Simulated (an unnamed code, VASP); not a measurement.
## SnS2 (Berndtite-2T) in two plane-wave programs

Wanted: the spread between two codes on one cell, functional and k mesh. The cell is taken from a series of runs on this material, whose earlier steps may have relaxed, scaled, displaced or heated it; both programs get it as it stands.

Method: plane waves, with VASP 6.6.1 beside it; LDA, in the unnamed code.

### Step 1. The starting structure

Symmetry: P-3m1, No. 164, trigonal system. Conventional cell: a = 3.632 Å, b = 3.632 Å, c = 5.699 Å, α = 90.00°, β = 90.00°, γ = 120.00°. Nearest to Sn lie 6 S at 2.56 Å. Nearest to S lie 3 Sn at 2.56 Å. Farther neighbours and most contacts between anions are not listed.

Coordinates:

```xyz
3
Lattice="3.6321 0.0000 0.0000 -1.8160 3.1455 0.0000 0.0000 0.0000 5.6993" Properties=species:S:1:pos:R:3 pbc="T T T"
Sn    0.0000    0.0000    0.0000
S     0.0000    2.0970    1.4673
S     1.8160    1.0485    4.2321
```

### Step 2. VASP: zone-centre phonons, LDA

Second derivatives magnify differences that forces hide, and they need a tight electronic threshold.

Lines of VASP's logs that name or quote its potential files are left out.

Input file INCAR:

```
SYSTEM = SnS2
PREC = Accurate
ENCUT = 500
EDIFF = 1E-08
NELM = 120
ISMEAR = 0
SIGMA = 0.01
LREAL = .FALSE.
ALGO = Normal
GGA = CA
NBANDS = 19
LORBIT = 11
LWAVE = .FALSE.
LCHARG = .FALSE.
ISIF = 2
IBRION = 8
LEPSILON = .TRUE.
LASPH = .TRUE.
GGA_COMPAT = .FALSE.
EFERMI = MIDGAP
KPAR = 2
```

Input file POSCAR:

```
SnS2
1.0
    3.6320769973      0.0000000000      0.0000000000
   -1.8160384986      3.1454709481      0.0000000000
    0.0000000000      0.0000000000      5.6993395949
Sn S
1 2
Direct
    0.0000000000      0.0000000000      0.0000000000
    0.3333333333      0.6666666667      0.2574430026
    0.6666666667      0.3333333333      0.7425569974
```

Input file KPOINTS:

```
Automatic mesh
0
Gamma
9 9 4
0 0 0
```

PAW data sets: Sn_d and S (LDA family, release 64).

Started as:

```sh
> mpirun -np 2 vasp_std
```

Numbers of over 12 decimals in the logs are rounded to 6 here.

Output:

```text
[banner, memory and clock lines left out]
running    2 mpi-ranks, on    1 nodes
 distrk:  each k-point on    1 cores,    2 groups
 distr:  one band on    1 cores,    1 groups

 POSCAR found type information on POSCAR SnS
 POSCAR found :  2 types and       3 ions
 LDA part: xc-table for (Slater(with rela. corr.)+CA(PZ))
 , standard interpolation
 POSCAR, INCAR and KPOINTS ok, starting setup
 FFT: planning ... GRIDC
 FFT: planning ... GRID_SOFT
 FFT: planning ... GRID
 WAVECAR not read
 entering main loop
       N       E                     dE             d eps       ncg     rms          rms(c)
DAV:   1     0.206383267278E+03    0.20638E+03   -0.12299E+04  1676   0.161E+03
DAV:   2     0.756125276815E+01   -0.19882E+03   -0.19238E+03  1769   0.403E+02
DAV:   3    -0.147829469522E+02   -0.22344E+02   -0.21814E+02  2032   0.119E+02
DAV:   4    -0.155700076955E+02   -0.78706E+00   -0.78552E+00  2036   0.232E+01
DAV:   5    -0.155920443366E+02   -0.22037E-01   -0.22035E-01  2314   0.393E+00    0.890E+00
DAV:   6    -0.151222393410E+02    0.46980E+00   -0.93368E-01  2506   0.108E+01    0.624E+00
DAV:   7    -0.150775611049E+02    0.44678E-01   -0.26182E-01  2043   0.328E+00    0.180E+00
DAV:   8    -0.150727822654E+02    0.47788E-02   -0.25857E-02  2191   0.156E+00    0.611E-01
DAV:   9    -0.150723736577E+02    0.40861E-03   -0.20290E-03  1864   0.345E-01    0.154E-01
DAV:  10    -0.150723693807E+02    0.42769E-05   -0.33195E-04  2143   0.124E-01    0.689E-02
DAV:  11    -0.150723701471E+02   -0.76642E-06   -0.23927E-05  1832   0.315E-02    0.132E-02
DAV:  12    -0.150723697903E+02    0.35681E-06   -0.20699E-06  2122   0.988E-03    0.954E-03
DAV:  13    -0.150723699152E+02   -0.12491E-06   -0.51774E-07  2149   0.702E-03    0.205E-03
DAV:  14    -0.150723699092E+02    0.60404E-08   -0.56658E-08  1855   0.152E-03
   1 F= -.15072370E+02 E0= -.15072370E+02  d E =0.000000E+00
 Linear response reoptimize wavefunctions to high precision
DAV:   1    -0.150723699090E+02    0.16598E-09   -0.51878E-09  1848   0.585E-04
DAV:   2    -0.150723699091E+02   -0.27285E-10   -0.24788E-10  1014   0.124E-04
 Linear response G [H, r] |phi>, progress :
  Direction:   1
       N       E                     dE             d eps       ncg     rms
RMM:   1    -0.446373053895E+02   -0.44637E+02    0.10574E+03  1951   0.309E+02
RMM:   2    -0.803786478283E+02   -0.35741E+02   -0.46209E+01  3326   0.423E+01
RMM:   3    -0.812939440509E+02   -0.91530E+00   -0.20217E+00  3268   0.126E+01
RMM:   4    -0.813611569505E+02   -0.67213E-01   -0.19617E-01  3454   0.394E+00
RMM:   5    -0.813690133788E+02   -0.78564E-02   -0.21613E-02  3553   0.153E+00
RMM:   6    -0.813724649645E+02   -0.34516E-02   -0.11546E-02  3587   0.609E-01
RMM:   7    -0.813726518073E+02   -0.18684E-03   -0.13028E-03  3628   0.265E-01
RMM:   8    -0.813728425011E+02   -0.19069E-03   -0.11935E-04  3676   0.107E-01
RMM:   9    -0.813728630788E+02   -0.20578E-04   -0.48926E-04  3702   0.457E-02
RMM:  10    -0.813728663882E+02   -0.33095E-05    0.44639E-04  3728   0.201E-02
RMM:  11    -0.813728647426E+02    0.16456E-05   -0.98694E-06  3581   0.961E-03
RMM:  12    -0.813728643802E+02    0.36247E-06   -0.18296E-05  3145   0.497E-03
RMM:  13    -0.813728641573E+02    0.22286E-06   -0.46011E-05  2732   0.282E-03
RMM:  14    -0.813728635008E+02    0.65648E-06   -0.41940E-05  2536   0.185E-03
RMM:  15    -0.813728646134E+02   -0.11126E-05    0.74199E-06  2334   0.141E-03
RMM:  16    -0.813728631355E+02    0.14779E-05    0.15515E-05  2274   0.121E-03
RMM:  17    -0.813728649487E+02   -0.18132E-05   -0.72501E-05  2207   0.108E-03
RMM:  18    -0.813728638991E+02    0.10496E-05   -0.76047E-05  2160   0.102E-03
RMM:  19    -0.813728637998E+02    0.99270E-07   -0.70809E-05  2115   0.988E-04
RMM:  20    -0.813728641236E+02   -0.32374E-06   -0.65527E-05  2062   0.974E-04
RMM:  21    -0.813728646060E+02   -0.48245E-06   -0.86961E-05  2083   0.963E-04
 Linear response G [H, r] |phi>, progress :
  Direction:   2
       N       E                     dE             d eps       ncg     rms
RMM:   1    -0.498665330523E+02   -0.49867E+02    0.99493E+02  1963   0.306E+02
RMM:   2    -0.834970858880E+02   -0.33631E+02   -0.49609E+01  3338   0.422E+01
RMM:   3    -0.839438247554E+02   -0.44674E+00   -0.19468E+00  3275   0.122E+01
RMM:   4    -0.840101661537E+02   -0.66341E-01   -0.22470E-01  3475   0.374E+00
RMM:   5    -0.840139562129E+02   -0.37901E-02   -0.17951E-02  3523   0.141E+00
RMM:   6    -0.840168256140E+02   -0.28694E-02   -0.11737E-02  3571   0.554E-01
RMM:   7    -0.840169071813E+02   -0.81567E-04   -0.24071E-03  3639   0.250E-01
RMM:   8    -0.840169328120E+02   -0.25631E-04   -0.37456E-04  3665   0.103E-01
RMM:   9    -0.840169301560E+02    0.26560E-05    0.52149E-04  3720   0.455E-02
RMM:  10    -0.840169416048E+02   -0.11449E-04   -0.22686E-04  3686   0.195E-02
RMM:  11    -0.840169416548E+02   -0.50014E-07    0.19027E-04  3531   0.926E-03
[...]
RMM:   3    -0.155059430555E+01    0.91957E-01   -0.11111E-01  6800   0.160E+00    0.114E+00
RMM:   4    -0.157698999272E+01   -0.26396E-01   -0.92393E-02  7443   0.135E+00    0.325E-01
RMM:   5    -0.159261550588E+01   -0.15626E-01   -0.71758E-03  6938   0.458E-01    0.102E-01
RMM:   6    -0.159346999138E+01   -0.85449E-03   -0.12109E-03  7134   0.183E-01    0.226E-02
[...]
RMM:   3    -0.215464838824E+00    0.88147E-04   -0.11483E-03  7038   0.246E-01    0.555E-02
RMM:   4    -0.215177226662E+00    0.28761E-03   -0.89041E-05  7284   0.766E-02    0.174E-02
RMM:   5    -0.215123850294E+00    0.53376E-04   -0.10578E-05  7449   0.243E-02    0.626E-03
RMM:   6    -0.215131615102E+00   -0.77648E-05   -0.11699E-06  7684   0.867E-03    0.209E-03
RMM:   7    -0.215136321247E+00   -0.47061E-05   -0.71905E-07  7691   0.312E-03    0.965E-04
RMM:   8    -0.215139006147E+00   -0.26849E-05   -0.13554E-08  7761   0.134E-03    0.679E-05
RMM:   9    -0.215138202561E+00    0.80359E-06    0.55646E-08  7738   0.540E-04    0.619E-05
RMM:  10    -0.215138137989E+00    0.64572E-07    0.43506E-09  7941   0.262E-04    0.153E-05
RMM:  11    -0.215138093105E+00    0.44884E-07    0.35564E-08  7963   0.131E-04    0.448E-06
RMM:  12    -0.215138076713E+00    0.16392E-07    0.17578E-08  8001   0.701E-05    0.449E-06
RMM:  13    -0.215138091485E+00   -0.14771E-07    0.14739E-08  7121   0.420E-05    0.885E-06
RMM:  14    -0.215138075856E+00    0.15629E-07    0.16729E-08  6813   0.266E-05    0.631E-06
RMM:  15    -0.215138060376E+00    0.15479E-07    0.11086E-08  6859   0.190E-05    0.415E-06
RMM:  16    -0.215138057994E+00    0.23822E-08    0.60519E-09  5238   0.142E-05    0.404E-06
 first order change of Fermi-energy   0.16500E-04
 force on displaced ion       1 direction 1 :  -6.527   0.000   0.000
 Born effective charge ion    1 direction 1 :   4.919   0.000   0.000
 Linear response progress:
  Degree of freedom:   2/  4
       N       E                     dE             d eps       ncg     rms          rms(c)
RMM:   1    -0.226396637265E+00   -0.22640E+00    0.11385E+00  2016   0.151E+01
RMM:   2    -0.230550897078E+00   -0.41543E-02   -0.15786E-02  2956   0.964E-01    0.214E-01
RMM:   3    -0.229552528137E+00    0.99837E-03   -0.10605E-03  3150   0.279E-01    0.120E-01
RMM:   4    -0.228863663981E+00    0.68886E-03   -0.29466E-04  3233   0.112E-01    0.401E-02
RMM:   5    -0.228609986969E+00    0.25368E-03   -0.13189E-04  3263   0.536E-02    0.130E-02
RMM:   6    -0.228589625834E+00    0.20361E-04   -0.28527E-05  3379   0.183E-02    0.601E-03
RMM:   7    -0.228631007598E+00   -0.41382E-04   -0.14581E-05  3315   0.809E-03    0.106E-03
RMM:   8    -0.228624834131E+00    0.61735E-05   -0.61070E-06  3238   0.277E-03    0.772E-04
RMM:   9    -0.228629655194E+00   -0.48211E-05   -0.23041E-06  3510   0.910E-04    0.150E-04
RMM:  10    -0.228628685827E+00    0.96937E-06   -0.25453E-06  3468   0.349E-04    0.914E-05
RMM:  11    -0.228629074538E+00   -0.38871E-06   -0.86690E-07  3568   0.154E-04    0.213E-05
RMM:  12    -0.228629026701E+00    0.47838E-07   -0.71943E-07  3551   0.637E-05    0.251E-05
RMM:  13    -0.228629067300E+00   -0.40599E-07   -0.34700E-07  3557   0.315E-05    0.241E-06
RMM:  14    -0.228629081917E+00   -0.14617E-07   -0.32668E-07  3501   0.175E-05    0.298E-06
RMM:  15    -0.228629069796E+00    0.12120E-07   -0.95645E-08  3304   0.127E-05    0.132E-06
RMM:  16    -0.228629078207E+00   -0.84112E-08   -0.19563E-07  2682   0.100E-05    0.508E-07
RMM:  17    -0.228629073691E+00    0.45162E-08   -0.13734E-07  2054   0.911E-06    0.268E-07
RMM:  18    -0.228629077363E+00   -0.36718E-08   -0.16954E-07  1815   0.877E-06    0.465E-08
 first order change of Fermi-energy   0.81093E-04
 force on displaced ion       1 direction 3 :  -0.000   0.000 -17.454
 Born effective charge ion    1 direction 3 :   0.000  -0.000   2.103
 Linear response progress:
  Degree of freedom:   3/  4
       N       E                     dE             d eps       ncg     rms          rms(c)
RMM:   1    -0.101393004141E+00   -0.10139E+00    0.16024E-02 14244   0.190E+00
RMM:   2    -0.100834472810E+00    0.55853E-03   -0.22432E-03 10838   0.368E-01    0.126E-01
RMM:   3    -0.101231147186E+00   -0.39667E-03   -0.43310E-04 11995   0.118E-01    0.551E-02
RMM:   4    -0.101576849656E+00   -0.34570E-03   -0.87276E-05 11976   0.581E-02    0.129E-02
RMM:   5    -0.101597010245E+00   -0.20161E-04   -0.67346E-06 12431   0.164E-02    0.666E-03
RMM:   6    -0.101581346874E+00    0.15663E-04   -0.51078E-07 12497   0.443E-03    0.328E-03
RMM:   7    -0.101588404764E+00   -0.70579E-05   -0.34646E-07 12645   0.163E-03    0.656E-04
RMM:   8    -0.101587730432E+00    0.67433E-06    0.18958E-06 13446   0.541E-04    0.212E-04
RMM:   9    -0.101587068085E+00    0.66235E-06    0.52838E-07 12747   0.171E-04    0.697E-05
RMM:  10    -0.101587260540E+00   -0.19245E-06    0.13354E-07 13056   0.733E-05    0.507E-06
RMM:  11    -0.101587284525E+00   -0.23985E-07    0.18877E-07 13478   0.323E-05    0.436E-06
RMM:  12    -0.101587263296E+00    0.21229E-07    0.43523E-08 12400   0.181E-05    0.977E-07
RMM:  13    -0.101587262134E+00    0.11614E-08   -0.32480E-08 10160   0.147E-05    0.397E-07
 first order change of Fermi-energy  -0.36921E-04
 force on displaced ion       2 direction 1 :  -4.277  -0.001  -0.000
 Born effective charge ion    2 direction 1 :  -2.476   0.001   0.000
 Linear response progress:
  Degree of freedom:   4/  4
       N       E                     dE             d eps       ncg     rms          rms(c)
RMM:   1    -0.123917184503E+00   -0.12392E+00    0.63123E-03  3696   0.202E+00
RMM:   2    -0.120827366126E+00    0.30898E-02   -0.29349E-03  2979   0.330E-01    0.177E-01
RMM:   3    -0.120747501883E+00    0.79864E-04   -0.39305E-04  3160   0.108E-01    0.743E-02
RMM:   4    -0.120803365568E+00   -0.55864E-04   -0.63757E-05  3217   0.513E-02    0.316E-02
RMM:   5    -0.120854951569E+00   -0.51586E-04   -0.16622E-05  3185   0.257E-02    0.927E-03
RMM:   6    -0.120851325609E+00    0.36260E-05   -0.10191E-06  3219   0.749E-03    0.235E-03
RMM:   7    -0.120853443103E+00   -0.21175E-05   -0.14700E-06  3195   0.201E-03    0.966E-04
RMM:   8    -0.120856282176E+00   -0.28391E-05   -0.23241E-07  3235   0.774E-04    0.182E-04
RMM:   9    -0.120855946038E+00    0.33614E-06    0.59403E-07  3203   0.289E-04    0.943E-05
RMM:  10    -0.120855813773E+00    0.13227E-06   -0.11248E-07  3481   0.109E-04    0.132E-05
RMM:  11    -0.120855823758E+00   -0.99855E-08   -0.20859E-07  3352   0.400E-05    0.738E-06
RMM:  12    -0.120855815387E+00    0.83714E-08   -0.27367E-08  3514   0.224E-05    0.214E-06
 first order change of Fermi-energy  -0.46410E+00
 force on displaced ion       2 direction 3 :   0.000  -0.000  -9.942
 Born effective charge ion    2 direction 3 :   0.000   0.000  -1.050
 Born effective charges drift removed
 Linear response finished
```

[end of part 1 of 3]

[Lines on the potential files, build, host, timing and source positions are cut from VASP's logs without a mark.]

[Logs are printed without paths, hosts, clocks, repeated set-up lines and the standing remarks that a program may print on its own settings, such as how far it seeks lower states.]

[Hosts, paths, dates, database ids (printed as entryN), source tags and the programs' standing remarks are cut or masked in the printed files.]

[VASP runs that did not converge can be left out without a line of their own.]
